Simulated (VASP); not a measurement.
# Ta2O5 (P1) in VASP: single point with PBEsol

Aim: the single point of Ta2O5 with PBEsol.

Everything below comes from runs of VASP 6.6.1. Logs are shortened: lines on timing, memory, paths and dates and some standing lists are left out, and cuts for length are marked.

### Step 1. The cell of the first run

The typed cell holds 7 atoms: a = 3.670 Å, b = 3.859 Å, c = 6.433 Å, α = 90.00°, β = 90.00°, γ = 90.00°.

### Step 2. Single point, PBEsol (atom 2 moved 0.45 Å)

INCAR reads:

```
  PREC = Accurate
  ENCUT = 700
  EDIFF = 1E-6
  ISMEAR = 0
  SIGMA = 0.03
  LREAL = False
  LASPH = True
  NELM = 120
  ALGO = Normal
  ISIF = 2
  LWAVE = False
  LCHARG = False
  GGA = PS
  NBANDS = 37
  GGA_COMPAT = False
```

KPOINTS reads:

```
Automatic mesh
0
Gamma
  8 8 4
```

POSCAR reads:

```
Ta2O5
1.0
    3.6699850995      0.0000000000      0.0000000000
    0.0000000000      3.8590866788      0.0000000000
    0.0000000000      0.0000000000      6.4334824007
Ta O
2 5
Direct
    0.4964885882      0.0094809146      0.5079682026
    0.0210684708     -0.0568854878     -0.0478092154
    0.4964885882      0.5094809146      0.5079682026
   -0.0035114118      0.0094809146      0.6872182397
   -0.0035114118      0.5094809146      0.0079682026
    0.4964885882      0.0094809146      0.0079682026
   -0.0035114118      0.0094809146      0.3287181655
```

Potentials or basis: VASP PAW PBE potentials, release 64 (Ta_sv_GW, O).

On the command line:

```sh
> cat potpaw_PBE.64/Ta_sv_GW/POTCAR potpaw_PBE.64/O/POTCAR > POTCAR
> mpirun -np 1 vasp_std > vasp.out
```

OUTCAR:

```text
PREC = Accurate
   ENCUT = 700
   EDIFF = 1E-6
   ISMEAR = 0
   LREAL = False
   LASPH = True
   NELM = 120
   ISIF = 2
   GGA = PS

 ion  position               nearest neighbor table
   1  0.496  0.009  0.508-   3 1.93   3 1.93   7 2.17   7 2.17   4 2.17   4 2.17
   2  0.021  0.943  0.952-   5 1.71   4 1.73   6 1.80   6 1.98   5 2.22   7 2.44
   3  0.496  0.509  0.508-   1 1.93   1 1.93
   4  0.996  0.009  0.687-   2 1.73   1 2.17   1 2.17
   5  0.996  0.509  0.008-   2 1.71   2 2.22
   6  0.496  0.009  0.008-   2 1.80   2 1.98
   7  0.996  0.009  0.329-   1 2.17   1 2.17   2 2.44

  LATTYP: Found a simple orthorhombic cell.
 ALAT       =     3.6699850995
 B/A-ratio  =     1.0515265251
 C/A-ratio  =     1.7529995971

  Lattice vectors:

 A1 = (   3.6699850995,   0.0000000000,   0.0000000000)
 A2 = (   0.0000000000,   3.8590866788,   0.0000000000)
 A3 = (   0.0000000000,   0.0000000000,   6.4334824007)

Analysis of symmetry for initial positions (statically):
=====================================================================
 Subroutine PRICEL returns:
 Original cell was already a primitive cell.

 Routine SETGRP: Setting up the symmetry group for a
 simple orthorhombic supercell.

 Subroutine GETGRP returns: Found  1 space group operations
 (whereof  1 operations were pure point group operations)
 out of a pool of  8 trial point group operations.

The static configuration has the point symmetry C_1 .

Analysis of symmetry for dynamics (positions and initial velocities):
=====================================================================
 Subroutine PRICEL returns:
 Original cell was already a primitive cell.

 Routine SETGRP: Setting up the symmetry group for a
 simple orthorhombic supercell.

 Subroutine GETGRP returns: Found  1 space group operations
 (whereof  1 operations were pure point group operations)
 out of a pool of  8 trial point group operations.

The dynamic configuration has the point symmetry C_1 .

 Subroutine INISYM returns: Found  1 space group operations
 (whereof  1 operations are pure point group operations),
 and found     1 'primitive' translations

----------------------------------------------------------------------------------------

                                     Primitive cell

  volume of cell :      91.1161

  direct lattice vectors                    reciprocal lattice vectors
     3.669985099  0.000000000  0.000000000     0.272480670  0.000000000  0.000000000
     0.000000000  3.859086679  0.000000000     0.000000000  0.259128670  0.000000000
     0.000000000  0.000000000  6.433482401     0.000000000  0.000000000  0.155436813

  length of vectors
     3.669985099  3.859086679  6.433482401     0.272480670  0.259128670  0.155436813

  position of ions in fractional coordinates (direct lattice)
     0.496488588  0.009480915  0.507968203
     0.021068471  0.943114512  0.952190785
     0.496488588  0.509480915  0.507968203
     0.996488588  0.009480915  0.687218240
     0.996488588  0.509480915  0.007968203
     0.496488588  0.009480915  0.007968203
     0.996488588  0.009480915  0.328718165

  ion indices of the primitive-cell ions
   primitive index   ion index
                 1           1
                 2           2
                 3           3
                 4           4
                 5           5
                 6           6
                 7           7

----------------------------------------------------------------------------------------

 KPOINTS: Automatic mesh

Automatic generation of k-mesh.
 Grid dimensions read from file:
 generate k-points for:    8    8    4

 Generating k-lattice:

  Cartesian coordinates                     Fractional coordinates (reciprocal lattice)
     0.034060084  0.000000000  0.000000000     0.125000000  0.000000000  0.000000000
     0.000000000  0.032391084  0.000000000     0.000000000  0.125000000  0.000000000
     0.000000000  0.000000000  0.038859203     0.000000000  0.000000000  0.250000000

  Length of vectors
     0.034060084  0.032391084  0.038859203

  Shift w.r.t. Gamma in fractional coordinates (k-lattice)
     0.000000000  0.000000000  0.000000000

 Subroutine IBZKPT returns following result:
 ===========================================

 Found    132 irreducible k-points:

 Following reciprocal coordinates:
            Coordinates               Weight
  0.000000  0.000000  0.000000      1.000000
  0.125000  0.000000  0.000000      2.000000
  0.250000  0.000000  0.000000      2.000000
  0.375000  0.000000  0.000000      2.000000
  0.500000  0.000000  0.000000      1.000000
  0.000000  0.125000  0.000000      2.000000
[... 16 lines left out ...]
  0.125000  0.375000  0.000000      2.000000
  0.125000 -0.375000  0.000000      2.000000
 [... further k-points ...]
   k-points           NKPTS =    132   k-points in BZ     NKDIM =    132   number of bands    NBANDS=     37
   number of dos      NEDOS =    301   number of ions     NIONS =      7
   total plane-waves  NPLWV =  64512
   dimension x,y,z NGX =    32 NGY =   36 NGZ =   56
   dimension x,y,z NGXF=    64 NGYF=   72 NGZF=  112
   ions per type =               2   5
   NGX,Y,Z   is equivalent  to a cutoff of  14.50, 15.51, 14.47 a.u.
   NGXF,Y,Z  is equivalent  to a cutoff of  28.99, 31.02, 28.94 a.u.
 SYSTEM =  unknown system
   PREC   = accura    normal or accurate (medium, high low for compatibility)
   ISTART =      0    job   : 0-new  1-cont  2-samecut
   ICHARG =      2    charge: 1-file 2-atom 10-const
   ISPIN  =      1    spin polarized calculation?
   LNONCOLLINEAR =      F non collinear calculations
   LSORBIT =      F    spin-orbit coupling
   LASPH  =      T    aspherical Exc in radial PAW
   ENCUT  =  700.0 eV  51.45 Ry    7.17 a.u.   7.92  8.33 13.88*2*pi/ulx,y,z
   NELM   =    120;   NELMIN=  2; NELMDL= -5     # of ELM steps
   EDIFF  = 0.1E-05   stopping-criterion for ELM
   LREAL  =      F    real-space projection
   EDIFFG = 0.1E-04   stopping-criterion for IOM
   NSW    =      0    number of steps for IOM
   IBRION =     -1    ionic relax: 0-MD 1-quasi-New 2-CG
   NFREE  =      0    steps in history (QN), initial steepest desc. (CG)
   ISIF   =      2    stress and relaxation
   ISYM   =      2    0-nonsym 1-usesym 2-fastsym
   POTIM  = 0.5000    time-step for ionic-motion
   TEBEG  =    0.0;   TEEND  =   0.0 temperature during run
   PSTRESS=    0.0 pullay stress
   NELECT =      56.0000    total number of electrons
   NUPDOWN=      -1.0000    fix difference up-down
   EMIN   =  10.00;   EMAX   =-10.00  energy-range for DOS
   EFERMI =   0.00;   METHOD = LEGACY
   ISMEAR =     0;   SIGMA  =   0.03  broadening in eV -4-tet -1-fermi 0-gaus
   EFERMI_NEDOS =   21; number of points for ismear=-14 and -15
   IALGO  =     38    algorithm
   IMIX   =      4    mixing-type and parameters
     AMIX     =   0.40;   BMIX     =  1.00
     AMIX_MAG =   1.60;   BMIX_MAG =  1.00
  volume/ion in A,a.u.               =      13.02        87.84
  Fermi-wavevector in a.u.,A,eV,Ry     =   1.391893  2.630296 26.359467  1.937366
  Thomas-Fermi vector in A             =   2.515688
   LORBIT       =      0    0 simple, 1 ext, 2 COOP (PROOUT), +10 PAW based schemes
   GGA     = PS    functional components
   LHFCALC =     F    Hartree Fock is set to
   AEXX    =    0.0000 exact exchange contribution
   IVDW    =     0    specifies the selected vdW correction
   LEPSILON=     F    determine dielectric tensor
   LRPA    =     F    only Hartree local field effects (RPA)
 non-spin polarized calculation
 Gauss-broadening in eV      SIGMA  =   0.03
  energy-cutoff  :      700.00
  volume of cell :       91.12
 maximum number of plane-waves:      3856
   NGX = 15   NGY = 17   NGZ = 27

 number of electron      55.9999996 magnetization

 Free energy of the ion-electron system (eV)
  ---------------------------------------------------
  ext. energy  EPLUGINS =         0.00000000
  ---------------------------------------------------
  free energy    TOTEN  =       -72.55496468 eV

  energy without entropy =      -72.55496468  energy(sigma->0) =      -72.55496468

 E-fermi :   4.3084     XC(G=0): -10.8202

 val. band max:        4.1040971263   @ k =   0.5000   0.5000   0.0000
 cond. band min:       4.4897100270   @ k =   0.5000   0.0000   0.0000
 fundamental gap:      0.3856129007
 Fermi energy:         4.3084147812

 k-point     1 :       0.0000    0.0000    0.0000
  band No.  band energies     occupation
      1     -65.7651      2.00000
      2     -62.8589      2.00000
      3     -32.2742      2.00000
      4     -32.0539      2.00000
      5     -31.9128      2.00000
      6     -30.1706      2.00000
[... 29 lines left out ...]
     36      10.3465      0.00000
     37      11.0033      0.00000

 k-point     2 :       0.1250    0.0000    0.0000
  band No.  band energies     occupation
      1     -65.7648      2.00000
      2     -62.8585      2.00000
      3     -32.2709      2.00000
      4     -32.0531      2.00000
      5     -31.9310      2.00000
      6     -30.1694      2.00000
[... 29 lines left out ...]
     36      10.3280      0.00000
     37      10.5442      0.00000

 k-point     3 :       0.2500    0.0000    0.0000
  band No.  band energies     occupation
      1     -65.7642      2.00000
      2     -62.8576      2.00000
      3     -32.2627      2.00000
      4     -32.0513      2.00000
      5     -31.9745      2.00000
      6     -30.1665      2.00000
[... 29 lines left out ...]
     36      10.1337      0.00000
     37      10.7745      0.00000

 k-point     4 :       0.3750    0.0000    0.0000
  band No.  band energies     occupation
      1     -65.7635      2.00000
      2     -62.8566      2.00000
      3     -32.2545      2.00000
      4     -32.0494      2.00000
      5     -32.0176      2.00000
      6     -30.1641      2.00000
[... 29 lines left out ...]
     36      10.6102      0.00000
     37      11.5634      0.00000
[... 683 lines left out ...]
      1     -65.7643      2.00000
      2     -62.8580      2.00000
      3     -32.2699      2.00000
      4     -32.1580      2.00000
      5     -31.9086      2.00000
      6     -30.1782      2.00000
[... 29 lines left out ...]
     36      11.0550      0.00000
     37      11.9514      0.00000

 k-point    23 :       0.1250    0.3750    0.0000
  band No.  band energies     occupation
      1     -65.7640      2.00000
      2     -62.8576      2.00000
      3     -32.2666      2.00000
      4     -32.1571      2.00000
      5     -31.9268      2.00000
      6     -30.1769      2.00000
[... 29 lines left out ...]
     36      10.6483      0.00000
     37      12.0456      0.00000

 k-point    24 :       0.1250   -0.3750    0.0000
  band No.  band energies     occupation
      1     -65.7640      2.00000
      2     -62.8576      2.00000
      3     -32.2666      2.00000
      4     -32.1571      2.00000
      5     -31.9268      2.00000
      6     -30.1769      2.00000
[... 29 lines left out ...]
     36      10.5882      0.00000
     37      12.0148      0.00000

 [... further k-points ...]
[... 5 lines left out ...]
  --------------------------------------------------------------------------------------
  -------------------------------------------------------------------------------------
  Total       -5.3401089      7.0661117     13.9095768      0.9019379     -3.1944715      1.3989666
  in kB      -93.9000332    124.2499238    244.5848468     15.8596007    -56.1713233     24.5993126
  external PRESSURE =      91.6449125 kB  Pullay stress =       0.0000000 kB

 VOLUME and BASIS-vectors are now :
 -----------------------------------------------------------------------------
  energy-cutoff  :      700.00
  volume of cell :       91.12
      direct lattice vectors                 reciprocal lattice vectors
     3.669985099  0.000000000  0.000000000     0.272480670  0.000000000  0.000000000
     0.000000000  3.859086679  0.000000000     0.000000000  0.259128670  0.000000000
     0.000000000  0.000000000  6.433482401     0.000000000  0.000000000  0.155436813

 POSITION                                       TOTAL-FORCE (eV/Angst)
 -----------------------------------------------------------------------------------
      1.82211      0.03659      3.26800         0.012659      0.113506     -3.872198
      0.07732      3.63956      6.12590        -2.153144      3.524276      9.476278
      1.82211      1.96613      3.26800         0.003559      0.022998      0.747306
      3.65710      0.03659      4.42121        -0.281305      0.744361     -7.200702
      3.65710      1.96613      0.05126        -0.193297     -5.025593     -0.056660
      1.82211      0.03659      0.05126         2.572069      0.700061     -0.033183
      3.65710      0.03659      2.11480         0.039460     -0.079609      0.939160
 -----------------------------------------------------------------------------------
    total drift:                               -0.000723      0.000067     -0.000499

  FREE ENERGIE OF THE ION-ELECTRON SYSTEM (eV)
  ---------------------------------------------------
  free  energy   TOTEN  =       -72.5549646751 eV

  energy  without entropy=      -72.5549646751  energy(sigma->0) =      -72.55496468
```

Wall time 6 min (1 thread of Intel Xeon 6975P-C (Granite Rapids), shared host); peak memory 0.65 GiB.

What came out:

* Free energy: -72.5550 eV
* Pressure: 9.2 GPa
* Largest force: 10.337 eV/Å
* Band gap on the k mesh: 0.39 eV (least direct gap 0.60 eV)

Forces on the atoms (eV/Å):
```
Ta   0.013  0.114 -3.872
Ta  -2.153  3.524  9.476
O    0.004  0.023  0.747
O   -0.281  0.744 -7.201
O   -0.193 -5.026 -0.057
O    2.572  0.700 -0.033
O    0.039 -0.080  0.939
```

Stress tensor (GPa, compression positive):
```
-9.39  1.59  2.46
 1.59 12.42 -5.62
 2.46 -5.62 24.46
```

Caveat: the cell differs from its parent crystal (atom 2 moved 0.45 Å); the stress differs along the axes, from -9 to 24 GPa; the PAW data sets were made with another functional, which shifts forces and pressure a little; spin-orbit coupling is left out, which moves the levels of the heavy elements.
